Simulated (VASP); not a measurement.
# CaAs2Pd2 (I4/mmm) in VASP: single point with r2SCAN

Aim: the single point of CaAs2Pd2 with r2SCAN.

All numbers are computed with VASP 6.6.1; they aren't measurements. Logs are shortened: lines on timing, memory, paths and dates and some standing lists are left out, and cuts for length are marked.

## 1. The cell of the first run

Symmetry: I4/mmm, No. 139, tetragonal system. The conventional cell has a = 4.310 Å, b = 4.310 Å, c = 10.227 Å, α = 90.00°, β = 90.00°, γ = 90.00°. Within 4.4 Å of Ca (site symmetry 4/mmm) lie 10 As at 3.29 to 3.88 Å and 8 Pd at 3.34 Å and 4 Ca at 4.31 Å. Within 3.3 Å of As (site symmetry 4mm) lie 1 As at 2.46 Å and 4 Pd at 2.53 Å and 4 Ca at 3.29 Å. Pd (site symmetry -4m2) has 4 As at 2.53 Å and 4 Pd at 3.05 Å and 4 Ca at 3.34 Å within 3.4 Å.

## 2. Single point, r2SCAN

Input file POSCAR:

```
CaAs2Pd2
1.0
   -2.1548951894      2.1548951894      5.1133625126
    2.1548951894     -2.1548951894      5.1133625126
    2.1548951894      2.1548951894     -5.1133625126
Ca As Pd
1 2 2
Direct
    0.0000000000      0.0000000000      0.0000000000
    0.3797473200      0.3797473200      0.0000000000
    0.6202526800      0.6202526800      0.0000000000
    0.7500000000      0.2500000000      0.5000000000
    0.2500000000      0.7500000000      0.5000000000
```

Input file INCAR.step1:

```
ALGO = Normal ; EDIFF = 1E-4
ENCUT = 520 ; GGA = PE
ISMEAR = 0 ; LASPH = True
LCHARG = False ; LREAL = False
LWAVE = True ; NBANDS = 28
NELM = 100 ; PREC = Accurate
SIGMA = 0.1
```

Input file INCAR.step2:

```
ALGO = Normal ; EDIFF = 1E-6
ENCUT = 520 ; ISIF = 2
ISMEAR = 0 ; ISTART = 1
LASPH = True ; LCHARG = True
LELF = True ; LMIXTAU = True
LREAL = False ; LVHAR = True
LWAVE = False ; METAGGA = R2SCAN
NBANDS = 28 ; NELM = 100
PREC = Accurate ; SIGMA = 0.1
```

Input file KPOINTS:

```
k-points
0
Gamma
  6 6 6
```

Potentials or basis: VASP PAW PBE potentials, release 64 (Ca_sv, As, Pd).

Started as:

```console
cat potpaw_PBE.64/Ca_sv/POTCAR potpaw_PBE.64/As/POTCAR potpaw_PBE.64/Pd/POTCAR > POTCAR
cp INCAR.step1 INCAR
mpirun -np 1 vasp_std > vasp.out
cp INCAR.step2 INCAR
mpirun -np 1 vasp_std > vasp.out
```

OUTCAR:

```text
EDIFF = 1E-6
   ENCUT = 520
   ISIF = 2
   ISMEAR = 0
   ISTART = 1
   LASPH = True
   LREAL = False
   METAGGA = R2SCAN
   NELM = 100
   PREC = Accurate

 ion  position               nearest neighbor table
   1  0.000  0.000  0.000-
   2  0.380  0.380  0.000-   3 2.46   5 2.53   4 2.53   4 2.53   5 2.53
   3  0.620  0.620  0.000-   2 2.46   4 2.53   5 2.53   4 2.53   5 2.53
   4  0.750  0.250  0.500-   2 2.53   3 2.53   2 2.53   3 2.53   5 3.05   5 3.05   5 3.05   5 3.05

   5  0.250  0.750  0.500-   2 2.53   3 2.53   2 2.53   3 2.53   4 3.05   4 3.05   4 3.05   4 3.05

  LATTYP: Found a body centered tetragonal cell.
 ALAT       =     4.3097903788
 C/A-ratio  =     2.3729054377

  Lattice vectors:

 A1 = (  -2.1548951894,   2.1548951894,   5.1133625126)
 A2 = (   2.1548951894,  -2.1548951894,   5.1133625126)
 A3 = (   2.1548951894,   2.1548951894,  -5.1133625126)

Analysis of symmetry for initial positions (statically):
=====================================================================
 Subroutine PRICEL returns:
 Original cell was already a primitive cell.

 Routine SETGRP: Setting up the symmetry group for a
 body centered tetragonal supercell.

 Subroutine GETGRP returns: Found 16 space group operations
 (whereof 16 operations were pure point group operations)
 out of a pool of 16 trial point group operations.

The static configuration has the point symmetry D_4h.

Analysis of symmetry for dynamics (positions and initial velocities):
=====================================================================
 Subroutine PRICEL returns:
 Original cell was already a primitive cell.

 Routine SETGRP: Setting up the symmetry group for a
 body centered tetragonal supercell.

 Subroutine GETGRP returns: Found 16 space group operations
 (whereof 16 operations were pure point group operations)
 out of a pool of 16 trial point group operations.

The dynamic configuration has the point symmetry D_4h.

 Subroutine INISYM returns: Found 16 space group operations
 (whereof 16 operations are pure point group operations),
 and found     1 'primitive' translations

----------------------------------------------------------------------------------------

                                     Primitive cell

  volume of cell :      94.9771

  direct lattice vectors                    reciprocal lattice vectors
    -2.154895189  2.154895189  5.113362513     0.000000000  0.232029846  0.097783014
     2.154895189 -2.154895189  5.113362513     0.232029846  0.000000000  0.097783014
     2.154895189  2.154895189 -5.113362513     0.232029846  0.232029846  0.000000000

  length of vectors
     5.952614782  5.952614782  5.952614782     0.251792310  0.251792310  0.328139756

  position of ions in fractional coordinates (direct lattice)
     0.000000000  0.000000000  0.000000000
     0.379747320  0.379747320  0.000000000
     0.620252680  0.620252680  0.000000000
     0.750000000  0.250000000  0.500000000
     0.250000000  0.750000000  0.500000000

  ion indices of the primitive-cell ions
   primitive index   ion index
                 1           1
                 2           2
                 3           3
                 4           4
                 5           5

----------------------------------------------------------------------------------------

 KPOINTS: k-points

Automatic generation of k-mesh.
 Grid dimensions read from file:
 generate k-points for:    6    6    6

 Generating k-lattice:

  Cartesian coordinates                     Fractional coordinates (reciprocal lattice)
     0.000000000  0.038671641  0.016297169     0.166666667  0.000000000 -0.000000000
     0.038671641  0.000000000  0.016297169     0.000000000  0.166666667 -0.000000000
     0.038671641  0.038671641  0.000000000     0.000000000  0.000000000  0.166666667

  Length of vectors
     0.041965385  0.041965385  0.054689959

  Shift w.r.t. Gamma in fractional coordinates (k-lattice)
     0.000000000  0.000000000  0.000000000

 Subroutine IBZKPT returns following result:
 ===========================================

 Found     30 irreducible k-points:

 Following reciprocal coordinates:
            Coordinates               Weight
  0.000000  0.000000  0.000000      1.000000
  0.166667  0.000000 -0.000000      8.000000
  0.333333  0.000000 -0.000000      8.000000
  0.500000  0.000000 -0.000000      4.000000
  0.166667  0.166667 -0.000000      8.000000
  0.333333  0.166667 -0.000000     16.000000
[... 16 lines left out ...]
 -0.333333 -0.333333  0.166667      8.000000
 -0.166667 -0.333333  0.166667      8.000000
 [... further k-points ...]
   k-points           NKPTS =     30   k-points in BZ     NKDIM =     30   number of bands    NBANDS=     28
   number of dos      NEDOS =    301   number of ions     NIONS =      5
   total plane-waves  NPLWV = 110592
   dimension x,y,z NGX =    48 NGY =   48 NGZ =   48
   dimension x,y,z NGXF=    96 NGYF=   96 NGZF=   96
   ions per type =               1   2   2
   NGX,Y,Z   is equivalent  to a cutoff of  13.41, 13.41, 13.41 a.u.
   NGXF,Y,Z  is equivalent  to a cutoff of  26.81, 26.81, 26.81 a.u.
 SYSTEM =  unknown system
   PREC   = accura    normal or accurate (medium, high low for compatibility)
   ISTART =      1    job   : 0-new  1-cont  2-samecut
   ICHARG =      0    charge: 1-file 2-atom 10-const
   ISPIN  =      1    spin polarized calculation?
   LNONCOLLINEAR =      F non collinear calculations
   LSORBIT =      F    spin-orbit coupling
   LASPH  =      T    aspherical Exc in radial PAW
   ENCUT  =  520.0 eV  38.22 Ry    6.18 a.u.  11.07 11.07 11.07*2*pi/ulx,y,z
   NELM   =    100;   NELMIN=  2; NELMDL=  0     # of ELM steps
   EDIFF  = 0.1E-05   stopping-criterion for ELM
   LREAL  =      F    real-space projection
   EDIFFG = 0.1E-04   stopping-criterion for IOM
   NSW    =      0    number of steps for IOM
   IBRION =     -1    ionic relax: 0-MD 1-quasi-New 2-CG
   NFREE  =      0    steps in history (QN), initial steepest desc. (CG)
   ISIF   =      2    stress and relaxation
   ISYM   =      2    0-nonsym 1-usesym 2-fastsym
   POTIM  = 0.5000    time-step for ionic-motion
   TEBEG  =    0.0;   TEEND  =   0.0 temperature during run
   PSTRESS=    0.0 pullay stress
   NELECT =      40.0000    total number of electrons
   NUPDOWN=      -1.0000    fix difference up-down
   EMIN   =  10.00;   EMAX   =-10.00  energy-range for DOS
   EFERMI =   0.00;   METHOD = LEGACY
   ISMEAR =     0;   SIGMA  =   0.10  broadening in eV -4-tet -1-fermi 0-gaus
   EFERMI_NEDOS =   21; number of points for ismear=-14 and -15
   IALGO  =     38    algorithm
   IMIX   =      4    mixing-type and parameters
     AMIX     =   0.40;   BMIX     =  1.00
     AMIX_MAG =   1.60;   BMIX_MAG =  1.00
  volume/ion in A,a.u.               =      19.00       128.19
  Fermi-wavevector in a.u.,A,eV,Ry     =   1.227124  2.318929 20.488114  1.505834
  Thomas-Fermi vector in A             =   2.362099
   LORBIT       =      0    0 simple, 1 ext, 2 COOP (PROOUT), +10 PAW based schemes
   METAGGA = R2SCAN    functional components
   LHFCALC =     F    Hartree Fock is set to
   AEXX    =    0.0000 exact exchange contribution
   IVDW    =     0    specifies the selected vdW correction
   LEPSILON=     F    determine dielectric tensor
   LRPA    =     F    only Hartree local field effects (RPA)
 non-spin polarized calculation
 Gauss-broadening in eV      SIGMA  =   0.10
  energy-cutoff  :      520.00
  volume of cell :       94.98
 maximum number of plane-waves:      2592
 NGX is ok and might be reduce to    48
   NGX = 23   NGY = 23   NGZ = 23

 number of electron      40.0000001 magnetization

 Free energy of the ion-electron system (eV)
  ---------------------------------------------------
  ext. energy  EPLUGINS =         0.00000000
  ---------------------------------------------------
  free energy    TOTEN  =       -86.36087484 eV

  energy without entropy =      -86.34676327  energy(sigma->0) =      -86.35381905

 E-fermi :   6.8663     XC(G=0): -11.5865

 val. band max:        6.8017103916   @ k =  -0.3333   0.1667   0.0000
 cond. band min:       6.8768650562   @ k =   0.3333   0.1667  -0.0000
 fundamental gap:      0.0751546646
 Fermi energy:         6.8662682396

 k-point     1 :       0.0000    0.0000    0.0000
  band No.  band energies     occupation
      1     -36.1789      2.00000
      2     -16.3178      2.00000
      3     -16.3178      2.00000
      4     -16.3069      2.00000
      5      -6.9002      2.00000
      6      -3.9998      2.00000
[... 20 lines left out ...]
     27      11.4637      0.00000
     28      12.0474      0.00000

 k-point     2 :       0.1667    0.0000   -0.0000
  band No.  band energies     occupation
      1     -36.1785      2.00000
      2     -16.3278      2.00000
      3     -16.3166      2.00000
      4     -16.3064      2.00000
      5      -6.7655      2.00000
      6      -4.0528      2.00000
[... 20 lines left out ...]
     27      11.7886      0.00000
     28      12.0885      0.00000

 k-point     3 :       0.3333    0.0000   -0.0000
  band No.  band energies     occupation
      1     -36.1778      2.00000
      2     -16.3473      2.00000
      3     -16.3142      2.00000
      4     -16.3053      2.00000
      5      -6.4675      2.00000
      6      -4.1741      2.00000
[... 20 lines left out ...]
     27      11.6771      0.00000
     28      11.7908      0.00000

 k-point     4 :       0.5000    0.0000   -0.0000
  band No.  band energies     occupation
      1     -36.1775      2.00000
      2     -16.3570      2.00000
      3     -16.3130      2.00000
      4     -16.3047      2.00000
      5      -6.2989      2.00000
      6      -4.2477      2.00000
[... 578 lines left out ...]
     27      11.2559      0.00000
     28      11.3889      0.00000

 k-point    23 :      -0.3333   -0.3333    0.1667
  band No.  band energies     occupation
      1     -36.1781      2.00000
      2     -16.3271      2.00000
      3     -16.3247      2.00000
      4     -16.3083      2.00000
      5      -6.4082      2.00000
      6      -4.5574      2.00000
[... 20 lines left out ...]
     27      11.3482      0.00000
     28      11.5243      0.00000

 k-point    24 :      -0.1667   -0.3333    0.1667
  band No.  band energies     occupation
      1     -36.1785      2.00000
      2     -16.3276      2.00000
      3     -16.3165      2.00000
      4     -16.3085      2.00000
      5      -6.5920      2.00000
      6      -4.4230      2.00000
[... 20 lines left out ...]
     27      11.3483      0.00000
     28      11.5226      0.00000

 [... further k-points ...]

------------------------ aborting loop because EDIFF is reached ----------------------------------------

  FORCE on cell =-STRESS in cart. coord.  units (eV):
  Direction    XX          YY          ZZ          XY          YZ          ZX
  --------------------------------------------------------------------------------------
  -------------------------------------------------------------------------------------
  Total       -0.1383908     -0.1383908      0.0506148      0.0000000     -0.0000000      0.0000000
  in kB       -2.3345272     -2.3345272      0.8538257      0.0000000     -0.0000000      0.0000000
  external PRESSURE =      -1.2717429 kB  Pullay stress =       0.0000000 kB

 VOLUME and BASIS-vectors are now :
 -----------------------------------------------------------------------------
  energy-cutoff  :      520.00
  volume of cell :       94.98
      direct lattice vectors                 reciprocal lattice vectors
    -2.154895189  2.154895189  5.113362513     0.000000000  0.232029846  0.097783014
     2.154895189 -2.154895189  5.113362513     0.232029846  0.000000000  0.097783014
     2.154895189  2.154895189 -5.113362513     0.232029846  0.232029846  0.000000000

 POSITION                                       TOTAL-FORCE (eV/Angst)
 -----------------------------------------------------------------------------------
      0.00000      0.00000      0.00000         0.000000      0.000000     -0.000000
      0.00000      0.00000      3.88357        -0.000000     -0.000000      0.086288
      0.00000      0.00000      6.34315        -0.000000     -0.000000     -0.086288
     -0.00000      2.15490      2.55668         0.000000      0.000000      0.000000
      2.15490     -0.00000      2.55668         0.000000      0.000000     -0.000000
 -----------------------------------------------------------------------------------
    total drift:                                0.000000     -0.000000      0.000000

  FREE ENERGIE OF THE ION-ELECTRON SYSTEM (eV)
  ---------------------------------------------------
  free  energy   TOTEN  =       -86.3608748375 eV

  energy  without entropy=      -86.3467632716  energy(sigma->0) =      -86.35381905
```

Run time: 10 min. Hardware: 1 thread of Intel Xeon 8259CL, shared host; peak memory 0.41 GiB.

What came out:

```yaml
Free_energy: -86.3609 eV
Pressure: -0.1 GPa
Largest_force: 0.086 eV/Å
Band_gap_on_the_k_mesh: zero (bands 20 and 21 overlap by 2.29 eV)
```

Forces on the atoms (eV/Å):
```
Ca   0.000  0.000  0.000
As   0.000  0.000  0.086
As   0.000  0.000 -0.086
Pd   0.000  0.000  0.000
Pd   0.000  0.000  0.000
```

Caveat: the PAW data sets were made with another functional, which shifts forces and pressure a little.
